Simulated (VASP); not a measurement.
# BaReH9 (P3) in VASP: electric field gradients with r2SCAN

Aim: the electric field gradients of BaReH9 with r2SCAN.

Everything below comes from runs of VASP 6.6.1. Logs are shortened: lines on timing, memory, paths and dates and some standing lists are left out, and cuts for length are marked.

**1. The cell of the first run**

The structure is trigonal, space group P3 (No. 143). Conventional cell: a = 7.170 Å, b = 7.170 Å, c = 7.483 Å, α = 90.00°, β = 90.00°, γ = 120.00°. Within 3.9 Å of Ba (site symmetry 3) lie 18 H at 2.74 to 3.21 Å and 2 Re at 3.68 to 3.81 Å. Within 4.6 Å of Ba (site symmetry 3) lie 39 H at 2.76 to 4.51 Å and 8 Re at 3.68 to 4.32 Å. Within 4.0 Å of Ba (site symmetry 3) lie 24 H at 2.70 to 3.99 Å and 2 Re at 3.63 to 3.85 Å. Within 2.2 Å of Re (site symmetry 3) lie 9 H at 1.67 to 1.72 Å. Re (site symmetry 3) has 9 H at 1.69 to 1.72 Å within 2.2 Å. Re (site symmetry 3) has 9 H at 1.68 to 1.72 Å within 2.2 Å. H (site symmetry 1) has 1 Re at 1.67 Å and 4 H at 1.81 to 2.09 Å within 2.2 Å. H (site symmetry 1) has 1 Re at 1.72 Å and 7 H at 1.82 to 2.45 Å within 2.5 Å.

**2. Electric field gradients, r2SCAN**

Input file POSCAR:

```
BaReH9
1.0
    7.1699326448      0.0000000000      0.0000000000
   -3.5849663224      6.2093438138      0.0000000000
    0.0000000000      0.0000000000      7.4831570000
Ba Re H
3 3 27
Direct
    0.0000000000      0.0000000000      0.5073750000
    0.6666666667      0.3333333333      0.1793930000
    0.3333333333      0.6666666667      0.8075380000
    0.0000000000      0.0000000000      0.0162480000
    0.6666666667      0.3333333333      0.6876940000
    0.3333333333      0.6666666667      0.2930840000
    0.7699930000      0.7634240000      0.0116930000
    0.9934310000      0.2300070000      0.0116930000
    0.2365760000      0.0065690000      0.0116930000
    0.9749840000      0.8197350000      0.1797040000
    0.8447510000      0.0250160000      0.1797040000
    0.1802650000      0.1552490000      0.1797040000
    0.0243750000      0.8417890000      0.8553350000
    0.8174140000      0.9756250000      0.8553350000
    0.1582110000      0.1825860000      0.8553350000
    0.4170980000      0.1153310000      0.6891990000
    0.6982330000      0.5829020000      0.6891990000
    0.8846690000      0.3017670000      0.6891990000
    0.5757880000      0.6845410000      0.2918500000
    0.1087530000      0.4242120000      0.2918500000
    0.3154590000      0.8912470000      0.2918500000
    0.6344800000      0.1492440000      0.8486530000
    0.5147640000      0.3655200000      0.8486530000
    0.8507560000      0.4852360000      0.8486530000
    0.3645210000      0.5156650000      0.1306160000
    0.1511440000      0.6354790000      0.1306160000
    0.4843350000      0.8488560000      0.1306160000
    0.6526600000      0.1563530000      0.5275160000
    0.5036930000      0.3473400000      0.5275160000
    0.8436470000      0.4963070000      0.5275160000
    0.3326320000      0.4938130000      0.4526600000
    0.1611810000      0.6673680000      0.4526600000
    0.5061870000      0.8388190000      0.4526600000
```

Input file INCAR.step1:

```
ALGO = Normal
EDIFF = 1E-4
ENCUT = 520
GGA = PE
ISMEAR = -1
LASPH = True
LCHARG = False
LREAL = Auto
LWAVE = True
NBANDS = 61
NELM = 100
PREC = Accurate
SIGMA = 0.02
```

Input file INCAR.step2:

```
ALGO = Normal
EDIFF = 1E-8
ENCUT = 520
ISIF = 2
ISMEAR = -1
ISTART = 1
LASPH = True
LCHARG = False
LEFG = True
LMIXTAU = True
LREAL = Auto
LWAVE = False
METAGGA = R2SCAN
NBANDS = 61
NELM = 100
PREC = Accurate
SIGMA = 0.02
```

Input file KPOINTS:

```
k-points
0
Gamma
  5 5 4
```

Potentials or basis: VASP PAW PBE potentials, release 64 (Ba_sv, Re, H).

The run is started by

```console
> cat potpaw_PBE.64/Ba_sv/POTCAR potpaw_PBE.64/Re/POTCAR potpaw_PBE.64/H/POTCAR > POTCAR
> cp INCAR.step1 INCAR
> mpirun -np 1 vasp_std > vasp.out
> cp INCAR.step2 INCAR
> mpirun -np 1 vasp_std > vasp.out
```

OUTCAR:

```text
EDIFF = 1E-8
   ENCUT = 520
   ISIF = 2
   ISMEAR = -1
   ISTART = 1
   LASPH = True
   LREAL = Auto
   METAGGA = R2SCAN
   NELM = 100
   PREC = Accurate

 ion  position               nearest neighbor table
   1  0.000  0.000  0.507-  10 2.74  12 2.74  11 2.74   4 3.68   4 3.81   3 4.71   3 4.71   3 4.71

   2  0.667  0.333  0.179-  22 2.76  24 2.76  23 2.76   5 3.68   5 3.80
   3  0.333  0.667  0.808-  26 2.70  27 2.70  25 2.70   6 3.63   6 3.85   1 4.71   1 4.71   1 4.71

   4  0.000  0.000  0.016-   7 1.67   8 1.67   9 1.67  15 1.72  13 1.72  14 1.72  10 1.72  12 1.72
                            11 1.72   1 3.68   1 3.81
   5  0.667  0.333  0.688-  18 1.69  16 1.69  17 1.69  28 1.71  30 1.71  29 1.71  22 1.72  24 1.72
                            23 1.72   2 3.68   2 3.80
   6  0.333  0.667  0.293-  21 1.68  20 1.68  19 1.68  26 1.72  27 1.72  25 1.72  32 1.72  33 1.72
                            31 1.72   3 3.63   3 3.85
   7  0.770  0.763  0.012-   4 1.67
   8  0.993  0.230  0.012-   4 1.67
   9  0.237  0.007  0.012-   4 1.67
  10  0.975  0.820  0.180-   4 1.72   1 2.74
  11  0.845  0.025  0.180-   4 1.72   1 2.74
  12  0.180  0.155  0.180-   4 1.72   1 2.74
  13  0.024  0.842  0.855-   4 1.72
  14  0.817  0.976  0.855-   4 1.72
  15  0.158  0.183  0.855-   4 1.72
[... 4 lines left out ...]
  20  0.109  0.424  0.292-   6 1.68
  21  0.315  0.891  0.292-   6 1.68
  22  0.634  0.149  0.849-   5 1.72   2 2.76
  23  0.515  0.366  0.849-   5 1.72   2 2.76
  24  0.851  0.485  0.849-   5 1.72   2 2.76
  25  0.365  0.516  0.131-   6 1.72   3 2.70
  26  0.151  0.635  0.131-   6 1.72   3 2.70
  27  0.484  0.849  0.131-   6 1.72   3 2.70
  28  0.653  0.156  0.528-   5 1.71
  29  0.504  0.347  0.528-   5 1.71
  30  0.844  0.496  0.528-   5 1.71
  31  0.333  0.494  0.453-   6 1.72
  32  0.161  0.667  0.453-   6 1.72
  33  0.506  0.839  0.453-   6 1.72

  LATTYP: Found a hexagonal cell.
 ALAT       =     7.1699326448
 C/A-ratio  =     1.0436858156

  Lattice vectors:

 A1 = (   7.1699326448,   0.0000000000,   0.0000000000)
 A2 = (  -3.5849663224,   6.2093438138,   0.0000000000)
 A3 = (   0.0000000000,   0.0000000000,   7.4831570000)

Analysis of symmetry for initial positions (statically):
=====================================================================
 Subroutine PRICEL returns:
 Original cell was already a primitive cell.

 Routine SETGRP: Setting up the symmetry group for a
 hexagonal supercell.

 Subroutine GETGRP returns: Found  3 space group operations
 (whereof  3 operations were pure point group operations)
 out of a pool of 24 trial point group operations.

The static configuration has the point symmetry C_3 .

Analysis of symmetry for dynamics (positions and initial velocities):
=====================================================================
 Subroutine PRICEL returns:
 Original cell was already a primitive cell.

 Routine SETGRP: Setting up the symmetry group for a
 hexagonal supercell.

 Subroutine GETGRP returns: Found  3 space group operations
 (whereof  3 operations were pure point group operations)
 out of a pool of 24 trial point group operations.

The dynamic configuration has the point symmetry C_3 .

 Subroutine INISYM returns: Found  3 space group operations
 (whereof  3 operations are pure point group operations),
 and found     1 'primitive' translations

----------------------------------------------------------------------------------------

                                     Primitive cell

  volume of cell :     333.1545

  direct lattice vectors                    reciprocal lattice vectors
     7.169932645  0.000000000  0.000000000     0.139471324  0.080523807  0.000000000
    -3.584966322  6.209343814  0.000000000     0.000000000  0.161047613  0.000000000
     0.000000000  0.000000000  7.483157000     0.000000000  0.000000000  0.133633438

  length of vectors
[... 143 lines left out ...]
   NFREE  =      0    steps in history (QN), initial steepest desc. (CG)
   ISIF   =      2    stress and relaxation
   ISYM   =      2    0-nonsym 1-usesym 2-fastsym
   POTIM  = 0.5000    time-step for ionic-motion
   TEBEG  =    0.0;   TEEND  =   0.0 temperature during run
   PSTRESS=    0.0 pullay stress
   NELECT =      78.0000    total number of electrons
   NUPDOWN=      -1.0000    fix difference up-down
   EMIN   =  10.00;   EMAX   =-10.00  energy-range for DOS
   EFERMI =   0.00;   METHOD = LEGACY
   ISMEAR =    -1;   SIGMA  =   0.02  broadening in eV -4-tet -1-fermi 0-gaus
   EFERMI_NEDOS =   21; number of points for ismear=-14 and -15
   IALGO  =     38    algorithm
   IMIX   =      4    mixing-type and parameters
     AMIX     =   0.40;   BMIX     =  1.00
     AMIX_MAG =   1.60;   BMIX_MAG =  1.00
  volume/ion in A,a.u.               =      10.10        68.13
  Fermi-wavevector in a.u.,A,eV,Ry     =   1.009000  1.906733 13.851832  1.018081
  Thomas-Fermi vector in A             =   2.141901
   LORBIT       =      0    0 simple, 1 ext, 2 COOP (PROOUT), +10 PAW based schemes
   METAGGA = R2SCAN    functional components
   LHFCALC =     F    Hartree Fock is set to
   AEXX    =    0.0000 exact exchange contribution
   IVDW    =     0    specifies the selected vdW correction
   LEPSILON=     F    determine dielectric tensor
   LRPA    =     F    only Hartree local field effects (RPA)
 non-spin polarized calculation
  energy-cutoff  :      520.00
  volume of cell :      333.15
 maximum number of plane-waves:      9016
 NGX is ok and might be reduce to    54
   NGX = 27   NGY = 27   NGZ = 27

 number of electron      77.9999992 magnetization

 Free energy of the ion-electron system (eV)
  ---------------------------------------------------
  ext. energy  EPLUGINS =         0.00000000
  ---------------------------------------------------
  free energy    TOTEN  =      -338.42481923 eV

  energy without entropy =     -338.42481923  energy(sigma->0) =     -338.42481923

 E-fermi :  -0.2976     XC(G=0):  -9.3089

 val. band max:       -0.8247279671   @ k =   0.4000   0.0000   0.0000
 cond. band min:       2.8353573684   @ k =   0.4000   0.0000   0.5000
 fundamental gap:      3.6600853355
 Fermi energy:        -0.2975524001

 k-point     1 :       0.0000    0.0000    0.0000
  band No.  band energies     occupation
      1     -28.1780      2.00000
      2     -28.0121      2.00000
      3     -27.9026      2.00000
      4     -12.9851      2.00000
      5     -12.9851      2.00000
      6     -12.8435      2.00000
[... 1015 lines left out ...]
     50       5.6261      0.00000
     51       5.6984      0.00000
 [bands above 51 left out]

------------------------ aborting loop because EDIFF is reached ----------------------------------------

  FORCE on cell =-STRESS in cart. coord.  units (eV):
  Direction    XX          YY          ZZ          XY          YZ          ZX
  --------------------------------------------------------------------------------------
  -------------------------------------------------------------------------------------
  Total       -4.4280682     -4.4280682     -4.4074445      0.0000001      0.0000000      0.0000000
  in kB      -21.2950783    -21.2950783    -21.1958969      0.0000005      0.0000000      0.0000000
  external PRESSURE =     -21.2620178 kB  Pullay stress =       0.0000000 kB

 VOLUME and BASIS-vectors are now :
 -----------------------------------------------------------------------------
  energy-cutoff  :      520.00
  volume of cell :      333.15
      direct lattice vectors                 reciprocal lattice vectors
     7.169932645  0.000000000  0.000000000     0.139471324  0.080523807  0.000000000
    -3.584966322  6.209343814  0.000000000     0.000000000  0.161047613  0.000000000
     0.000000000  0.000000000  7.483157000     0.000000000  0.000000000  0.133633438

 POSITION                                       TOTAL-FORCE (eV/Angst)
 -----------------------------------------------------------------------------------
      0.00000      0.00000      3.79677         0.000000     -0.000000      0.060443
      3.58497      2.06978      1.34243         0.000000     -0.000000      0.004734
     -0.00000      4.13956      6.04293         0.000000     -0.000000     -0.054087
      0.00000      0.00000      0.12159         0.000000     -0.000000     -0.152381
      3.58497      2.06978      5.14612         0.000000     -0.000000     -0.010234
     -0.00000      4.13956      2.19319         0.000000     -0.000000      0.042344
[... 25 lines left out ...]
     -1.23683      4.14392      3.38733         0.195728      0.019676     -0.050844
      0.62219      5.20852      3.38733        -0.080824     -0.179343     -0.050844
 -----------------------------------------------------------------------------------
    total drift:                                0.000000      0.000000      0.000821

  FREE ENERGIE OF THE ION-ELECTRON SYSTEM (eV)
  ---------------------------------------------------
  free  energy   TOTEN  =      -338.4248192306 eV

  energy  without entropy=     -338.4248192306  energy(sigma->0) =     -338.42481923

 Electric field gradients (V/A^2)
---------------------------------------------------------------------
 ion       V_xx      V_yy      V_zz      V_xy      V_xz      V_yz
---------------------------------------------------------------------
   1      89.354    89.354  -178.708     0.000    -0.000    -0.000
   2      61.607    61.608  -123.215     0.000     0.000     0.000
   3      73.226    73.227  -146.453     0.000     0.000     0.000
   4     -20.348   -20.348    40.696     0.000     0.000     0.000
   5       7.543     7.543   -15.086    -0.000     0.000     0.000
   6     -12.563   -12.562    25.125     0.000     0.000     0.000
[... 25 lines left out ...]
  32       2.744    -6.143     3.399    -0.217    -8.154     0.218
  33      -3.734     0.334     3.399     3.957     4.266     6.953
---------------------------------------------------------------------

 Electric field gradients after diagonalization (V/A^2)
 (convention: |V_zz| > |V_xx| > |V_yy|)
----------------------------------------------------------------------
 ion       V_xx      V_yy      V_zz     asymmetry (V_yy - V_xx)/ V_zz
----------------------------------------------------------------------
   1      89.354    89.354  -178.708       0.000
   2      61.608    61.607  -123.215       0.000
   3      73.227    73.226  -146.453       0.000
   4     -20.349   -20.347    40.696       0.000
   5       7.543     7.543   -15.086       0.000
   6     -12.563   -12.562    25.125       0.000
[... 25 lines left out ...]
  32      -6.148    -5.090    11.238       0.094
  33      -6.149    -5.089    11.238       0.094
----------------------------------------------------------------------

           NMR quadrupolar parameters

 Cq : quadrupolar parameter    Cq=e*Q*V_zz/h
 eta: asymmetry parameters     (V_yy - V_xx)/ V_zz
 Q  : nuclear electric quadrupole moment in mb (millibarn)
----------------------------------------------------------------------
 ion       Cq(MHz)       eta       Q (mb)
----------------------------------------------------------------------
   1      -0.432       0.000       1.000
   2      -0.298       0.000       1.000
   3      -0.354       0.000       1.000
   4       0.098       0.000       1.000
   5      -0.036       0.000       1.000
   6       0.061       0.000       1.000
[... 25 lines left out ...]
  32       0.027       0.094       1.000
  33       0.027       0.094       1.000
----------------------------------------------------------------------
```

Wall time 28 min (1 thread of AMD EPYC 9R45 (Zen 5), shared host); peak memory 0.55 GiB.

What came out:

```yaml
Free_energy: -338.4248 eV
Pressure: -2.1 GPa
Largest_force: 0.314 eV/Å
Band_gap_on_the_k_mesh: 3.66 eV (least direct gap 3.81 eV)
Largest_electric_field_gradient_by_atom: Ba -178.7, -123.2, -146.5; Re +40.7, -15.1, +25.1; H +13.1, +11.2, +11.4, +12.8, +13.0 (each value once) V/Å²
```

Forces in eV/Å, atoms in the order of the input:
```
Ba   0.000  0.000  0.060
Ba   0.000  0.000  0.005
Ba   0.000  0.000 -0.054
Re   0.000  0.000 -0.152
Re   0.000  0.000 -0.010
Re   0.000  0.000  0.042
H    0.086  0.237  0.008
H    0.163 -0.193  0.008
H   -0.248 -0.044  0.008
H    0.018  0.188 -0.214
H    0.154 -0.110 -0.214
H   -0.172 -0.078 -0.214
H   -0.148  0.152  0.110
H    0.205  0.052  0.110
H   -0.058 -0.204  0.110
H    0.176  0.176 -0.067
H    0.064 -0.240 -0.067
H   -0.240  0.065 -0.067
H   -0.234 -0.027  0.093
H    0.093  0.216  0.093
H    0.140 -0.189  0.093
H   -0.066  0.163 -0.224
H    0.174 -0.025 -0.224
H   -0.108 -0.138 -0.224
H   -0.150  0.083  0.263
H    0.147  0.089  0.263
H    0.003 -0.171  0.263
H   -0.056  0.183  0.118
H    0.187 -0.043  0.118
H   -0.131 -0.140  0.118
H   -0.115  0.160 -0.051
H    0.196  0.020 -0.051
H   -0.081 -0.179 -0.051
```

Electric field gradients, principal values (V/Å²):
| atom | least | middle | greatest (by size) |
| --- | --- | --- | --- |
| 1 Ba | 89.354 | 89.354 | -178.708 |
| 2 Ba | 61.607 | 61.608 | -123.215 |
| 3 Ba | 73.226 | 73.227 | -146.453 |
| 4 Re | -20.347 | -20.349 | 40.696 |
| 5 Re | 7.543 | 7.543 | -15.086 |
| 6 Re | -12.562 | -12.563 | 25.125 |
| 7 H | -6.422 | -6.629 | 13.051 |
| 8 H | -6.421 | -6.629 | 13.050 |
| 9 H | -6.421 | -6.629 | 13.050 |
| 10 H | -4.682 | -6.489 | 11.171 |
| 11 H | -4.682 | -6.489 | 11.171 |
| 12 H | -4.682 | -6.490 | 11.171 |
| 13 H | -4.998 | -6.362 | 11.360 |
| 14 H | -4.998 | -6.363 | 11.361 |
| 15 H | -4.997 | -6.364 | 11.361 |
| 16 H | -6.101 | -6.745 | 12.846 |
| 17 H | -6.100 | -6.745 | 12.845 |
| 18 H | -6.100 | -6.745 | 12.845 |
| 19 H | -6.278 | -6.696 | 12.974 |
| 20 H | -6.279 | -6.696 | 12.975 |
| 21 H | -6.278 | -6.696 | 12.974 |
| 22 H | -4.590 | -6.568 | 11.158 |
| 23 H | -4.590 | -6.568 | 11.158 |
| 24 H | -4.589 | -6.569 | 11.158 |
| 25 H | -4.503 | -6.660 | 11.163 |
| 26 H | -4.503 | -6.661 | 11.163 |
| 27 H | -4.503 | -6.661 | 11.163 |
| 28 H | -5.057 | -6.143 | 11.199 |
| 29 H | -5.056 | -6.143 | 11.199 |
| 30 H | -5.056 | -6.143 | 11.199 |
| 31 H | -5.090 | -6.148 | 11.238 |
| 32 H | -5.090 | -6.148 | 11.238 |
| 33 H | -5.089 | -6.149 | 11.238 |

Caveat: without QUAD_EFG the Cq values of the log hold for a quadrupole moment of 1 mb, not for the nuclei; the PAW data sets were made with another functional, which shifts forces and pressure a little; spin-orbit coupling is left out, which moves the levels of the heavy elements; an odd mesh through Γ misses points on the zone boundary, where band edges can lie.
